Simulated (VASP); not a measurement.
# GaPt (P2_13) in VASP: further runs, part 3 of 3

VASP 6.6.1. The steps go on from the part before.

## (5) Band structure, LDA

File INCAR:

```
PREC = Accurate
ENCUT = 520
EDIFF = 1E-6
ISMEAR = 1
SIGMA = 0.1
LREAL = False
LASPH = True
NELM = 80
ALGO = Fast
ISIF = 2
LWAVE = False
LCHARG = False
LMAXMIX = 4
GGA = CA
KPAR = 4
```

File KPOINTS:

```
regular mesh
0
Gamma
  8 8 8
```

File POSCAR:

```
GaPt                                    
1.0
    4.9033075710      0.0000000000      0.0000000000
    0.0000000000      4.9033075710     -0.0000000000
   -0.0000000000      0.0000000000      4.9033075710
  Ga              Pt            
     4     4
Direct
     0.0931818668664574    0.0931818668664574    0.0931818668664574
     0.4068181331335426    0.9068181331335425    0.5931818668664575
     0.9068181331335425    0.5931818668664575    0.4068181331335426
     0.5931818668664575    0.4068181331335426    0.9068181331335425
     0.3984066368294047    0.3984066368294047    0.3984066368294047
     0.1015933631705953    0.6015933631705953    0.8984066368294047
     0.6015933631705953    0.8984066368294047    0.1015933631705953
     0.8984066368294047    0.1015933631705953    0.6015933631705953
```

KPOINTS_OPT is that of step 3.

Potentials or basis: VASP PAW LDA potentials, release 64 (Ga_d, Pt).

On the command line:

```
> cat potpaw_LDA.64/Ga_d/POTCAR potpaw_LDA.64/Pt/POTCAR > POTCAR
> mpirun -np 4 vasp_std > vasp.out
```

OUTCAR:

```text
PREC = Accurate
   ENCUT = 520
   EDIFF = 1E-6
   ISMEAR = 1
   LREAL = False
   LASPH = True
   NELM = 80
   ISIF = 2
   GGA = CA

 ion  position               nearest neighbor table
   1  0.093  0.093  0.093-   5 2.59   6 2.59   7 2.59   8 2.59   6 2.67   8 2.67   7 2.67
   2  0.407  0.907  0.593-   6 2.59   5 2.59   7 2.59   8 2.59   7 2.67   5 2.67   8 2.67
   3  0.907  0.593  0.407-   7 2.59   6 2.59   5 2.59   8 2.59   8 2.67   6 2.67   5 2.67
   4  0.593  0.407  0.907-   8 2.59   6 2.59   7 2.59   5 2.59   6 2.67   5 2.67   7 2.67
   5  0.398  0.398  0.398-   1 2.59   2 2.59   3 2.59   4 2.59   2 2.67   4 2.67   3 2.67   6 3.02
                             7 3.02   8 3.02   6 3.02   7 3.02   8 3.02
   6  0.102  0.602  0.898-   2 2.59   1 2.59   3 2.59   4 2.59   3 2.67   1 2.67   4 2.67   8 3.02
                             5 3.02   5 3.02   8 3.02   7 3.02   7 3.02
   7  0.602  0.898  0.102-   3 2.59   2 2.59   1 2.59   4 2.59   4 2.67   2 2.67   1 2.67   8 3.02
                             5 3.02   8 3.02   5 3.02   6 3.02   6 3.02
   8  0.898  0.102  0.602-   4 2.59   2 2.59   3 2.59   1 2.59   2 2.67   1 2.67   3 2.67   7 3.02
[... 210 lines left out ...]
      1      -5.4915      2.00000
      2      -5.4915      2.00000
      3      -5.4915      2.00000
      4      -5.4749      2.00000
      5      -5.4749      2.00000
      6      -5.4749      2.00000
[... 1381 lines left out ...]
     54      14.7739      0.00000
     55      15.2285      0.00000

 [... further k-points ...]

------------------------ aborting loop because EDIFF is reached ----------------------------------------

  FORCE on cell =-STRESS in cart. coord.  units (eV):
  Direction    XX          YY          ZZ          XY          YZ          ZX
  --------------------------------------------------------------------------------------
  -------------------------------------------------------------------------------------
  Total       -2.9856664     -2.9856664     -2.9856664      0.0000000      0.0000000      0.0000000
  in kB      -40.5774216    -40.5774216    -40.5774216      0.0000000      0.0000000      0.0000000
  external PRESSURE =     -40.5774216 kB  Pullay stress =       0.0000000 kB

 VOLUME and BASIS-vectors are now :
 -----------------------------------------------------------------------------
  energy-cutoff  :      520.00
  volume of cell :      117.89
      direct lattice vectors                 reciprocal lattice vectors
     4.903307571  0.000000000  0.000000000     0.203943968  0.000000000  0.000000000
     0.000000000  4.903307571  0.000000000     0.000000000  0.203943968  0.000000000
     0.000000000  0.000000000  4.903307571     0.000000000  0.000000000  0.203943968

 POSITION                                       TOTAL-FORCE (eV/Angst)
 -----------------------------------------------------------------------------------
      0.45690      0.45690      0.45690        -0.019694     -0.019694     -0.019694
      1.99475      4.44641      2.90855         0.019694      0.019694     -0.019694
      4.44641      2.90855      1.99475         0.019694     -0.019694      0.019694
      2.90855      1.99475      4.44641        -0.019694      0.019694      0.019694
      1.95351      1.95351      1.95351        -0.016738     -0.016738     -0.016738
      0.49814      2.94980      4.40516         0.016738      0.016738     -0.016738
      2.94980      4.40516      0.49814         0.016738     -0.016738      0.016738
      4.40516      0.49814      2.94980        -0.016738      0.016738      0.016738
 -----------------------------------------------------------------------------------
    total drift:                               -0.000000     -0.000001     -0.000000

  FREE ENERGIE OF THE ION-ELECTRON SYSTEM (eV)
  ---------------------------------------------------
  free  energy   TOTEN  =       -49.7242425781 eV

  energy  without entropy=      -49.7251824573  energy(sigma->0) =      -49.72455587
```

stdout:

```text
POSCAR found type information on POSCAR GaPt
 POSCAR found :  2 types and       8 ions
 scaLAPACK will be used
 LDA part: xc-table for (Slater(with rela. corr.)+CA(PZ))
 , standard interpolation
 POSCAR, INCAR and KPOINTS ok, starting setup
 FFT: planning ... GRIDC
 FFT: planning ... GRID_SOFT
 FFT: planning ... GRID
 WAVECAR not read
 entering main loop
 Start KPOINTS_OPT (optional k-point list driver)
k-point batch [1-45\158]
k-point batch [46-90\158]
k-point batch [91-135\158]
k-point batch [136-158\158]
```

Run time: 2.2 min. Hardware: 4 MPI ranks of AMD EPYC 9R45 (Zen 5), shared host; peak memory 0.44 GiB.

What came out:

| Property | Result |
| --- | --- |
| Free energy | -49.7242 eV |
| Pressure | -4.1 GPa |
| Largest force | 0.034 eV/Å |
| Band gap along the path | none (metal or under the smearing width) |

Forces in eV/Å, atoms in the order of the input:
```
Ga  -0.020 -0.020 -0.020
Ga   0.020  0.020 -0.020
Ga   0.020 -0.020  0.020
Ga  -0.020  0.020  0.020
Pt  -0.017 -0.017 -0.017
Pt   0.017  0.017 -0.017
Pt   0.017 -0.017  0.017
Pt  -0.017  0.017  0.017
```

Levels at the corners of the path, in eV from the Fermi level:
```tsv
point	band 42	band 43	band 44	band 45	band 46	band 47	band 48	band 49	band 50	band 51
Γ	-1.45	-1.45	-1.45	-0.18	-0.18	-0.18	3.21	3.21	3.21	4.50
X	-2.23	-1.45	-1.45	-0.64	-0.64	1.33	1.33	1.98	1.98	4.39
X	-2.23	-1.45	-1.45	-0.64	-0.64	1.33	1.33	1.98	1.98	4.39
M	-2.32	-2.04	-2.04	0.39	0.39	0.82	0.82	2.56	2.56	2.75
M	-2.32	-2.04	-2.04	0.39	0.39	0.82	0.82	2.56	2.56	2.75
Γ	-1.45	-1.45	-1.45	-0.18	-0.18	-0.18	3.21	3.21	3.21	4.50
Γ	-1.45	-1.45	-1.45	-0.18	-0.18	-0.18	3.21	3.21	3.21	4.50
R	-2.27	-2.27	-2.27	-0.82	-0.82	-0.82	-0.82	5.55	5.55	5.55
R	-2.27	-2.27	-2.27	-0.82	-0.82	-0.82	-0.82	5.55	5.55	5.55
X	-2.23	-1.45	-1.45	-0.64	-0.64	1.33	1.33	1.98	1.98	4.39
M	-2.32	-2.04	-2.04	0.39	0.39	0.82	0.82	2.56	2.56	2.75
R	-2.27	-2.27	-2.27	-0.82	-0.82	-0.82	-0.82	5.55	5.55	5.55
```

Caveat: spin-orbit coupling is left out, which moves the levels of the heavy elements.

## (6) Band structure, r2SCAN

Changes to INCAR since step 5:

```diff
@@ -8,3 +8,3 @@
 NELM = 80
-ALGO = Fast
+ALGO = Normal
 ISIF = 2
@@ -13,3 +13,4 @@
 LMAXMIX = 4
-GGA = CA
+METAGGA = R2SCAN
+LMIXTAU = True
 KPAR = 4
```

KPOINTS is that of step 5.

POSCAR is that of step 5.

KPOINTS_OPT is that of step 5.

Potentials or basis: VASP PAW PBE potentials, release 64 (Ga_d, Pt).

On the command line:

```
> cat potpaw_PBE.64/Ga_d/POTCAR potpaw_PBE.64/Pt/POTCAR > POTCAR
> mpirun -np 4 vasp_std > vasp.out
```

Wall time 7.2 min (4 MPI ranks of AMD EPYC 9R45 (Zen 5), shared host); peak memory 0.47 GiB.

The run converged. Its results:

```yaml
Free_energy: -257.1914 eV
Pressure: 2.3 GPa
Largest_force: 0.037 eV/Å
Band_gap_along_the_path: none (metal or under the smearing width)
```

Forces on the atoms (eV/Å):
```
Ga  -0.010 -0.010 -0.010
Ga   0.010  0.010 -0.010
Ga   0.010 -0.010  0.010
Ga  -0.010  0.010  0.010
Pt   0.021  0.021  0.021
Pt  -0.021 -0.021  0.021
Pt  -0.021  0.021 -0.021
Pt   0.021 -0.021 -0.021
```

Levels at the corners of the path, in eV from the Fermi level:
```csv
point,band 43,band 44,band 45,band 46,band 47,band 48,band 49,band 50
Γ,-1.55,-1.55,-0.18,-0.18,-0.18,3.58,3.58,3.58
X,-1.53,-1.53,-0.66,-0.66,1.41,1.41,2.20,2.20
X,-1.53,-1.53,-0.66,-0.66,1.41,1.41,2.20,2.20
M,-2.17,-2.17,0.39,0.39,0.96,0.96,2.81,2.81
M,-2.17,-2.17,0.39,0.39,0.96,0.96,2.81,2.81
Γ,-1.55,-1.55,-0.18,-0.18,-0.18,3.58,3.58,3.58
Γ,-1.55,-1.55,-0.18,-0.18,-0.18,3.58,3.58,3.58
R,-2.39,-2.39,-0.87,-0.87,-0.87,-0.87,6.08,6.08
R,-2.39,-2.39,-0.87,-0.87,-0.87,-0.87,6.08,6.08
X,-1.53,-1.53,-0.66,-0.66,1.41,1.41,2.20,2.20
M,-2.17,-2.17,0.39,0.39,0.96,0.96,2.81,2.81
R,-2.39,-2.39,-0.87,-0.87,-0.87,-0.87,6.08,6.08
```

Caveat: the PAW data sets were made with another functional, which shifts forces and pressure a little; spin-orbit coupling is left out, which moves the levels of the heavy elements.

## (7) The runs side by side

```csv
task,level,potentials or basis,spin,further INCAR settings,k mesh for the DOS,occupations for the DOS,pressure (GPa),largest force (eV/Å)
band structure,PBEsol,"VASP PAW PBE potentials, release 64 (Ga_d, Pt)",off,ALGO = Fast; EDIFF = 1e-06,-,-,-0.1,-
band structure,PBEsol,"VASP PAW PBE potentials, release 64 (Ga_d, Pt)","SOC, no magnetisation",ALGO = Fast; EDIFF = 1e-06,-,-,-0.1,0.01
density of states,PBEsol,"VASP PAW PBE potentials, release 64 (Ga_d, Pt)",off,ALGO = Fast; EDIFF = 1e-06; NBANDS = 56,12 × 12 × 12,tetrahedron,-,-
band structure,LDA,"VASP PAW LDA potentials, release 64 (Ga_d, Pt)",off,ALGO = Fast; EDIFF = 1e-06,-,-,-4.1,0.03
band structure,r2SCAN,"VASP PAW PBE potentials, release 64 (Ga_d, Pt)",off,ALGO = Normal; EDIFF = 1e-06,-,-,2.3,0.04
```

Alike in all rows: cell as given; k mesh 8 × 8 × 8; cutoff (eV) 520; smearing methfessel-paxton 0.1 eV.

Caveats: the PAW data sets were made with another functional, which shifts forces and pressure a little (some runs); spin-orbit coupling is left out, which moves the levels of the heavy elements (some runs); tetrahedron occupations give inexact forces and stress in metals (some runs).

Total energies depend on the potentials used, so only differences within one code and one set of settings carry meaning.
